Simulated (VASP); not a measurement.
CsAuBr3, 5 atoms in the cell. It takes space group Pm-3m (No. 221, cubic). Conventional cell: a = 5.629 Å, b = 5.629 Å, c = 5.629 Å, α = 90.00°, β = 90.00°, γ = 90.00°. Around Cs (site symmetry m-3m) lie 12 Br at 3.98 Å. Au (site symmetry m-3m) is surrounded by 6 Br at 2.81 Å. Br (site symmetry 4/mmm) has 2 Au at 2.81 Å as nearest neighbours. Measurements of this composition are mostly on another form, of space group No. 139.

- Program: VASP 6.6.1
- Task: single point
- Functional: PBE
- Potentials or basis: VASP PAW PBE potentials, release 64 (Cs_sv, Au, Br)
- Cutoff: 520 eV
- k mesh: 4 × 4 × 4
- Occupations: gaussian, width 0.1 eV
- Spin: no spin polarisation
- Dipole correction: no
- Further INCAR settings: ALGO = Normal; EDIFF = 1e-07; NBANDS = 28

Potentials or basis: VASP PAW PBE potentials, release 64 (Cs_sv, Au, Br).

The run is started by

```sh
$ cat potpaw_PBE.64/Cs_sv/POTCAR potpaw_PBE.64/Au/POTCAR potpaw_PBE.64/Br/POTCAR > POTCAR
$ mpirun -np 1 vasp_std > vasp.out
```

Hardware: 1 thread of AMD EPYC 9R45 (Zen 5), on a shared host.

**Question.** Estimate the wall time of this run.

**Answer.** Wall time 34 s on 1 thread of AMD EPYC 9R45 (Zen 5), with other jobs on the host, peak memory 0.24 GiB. Counts: scf iterations 15, k points 10.
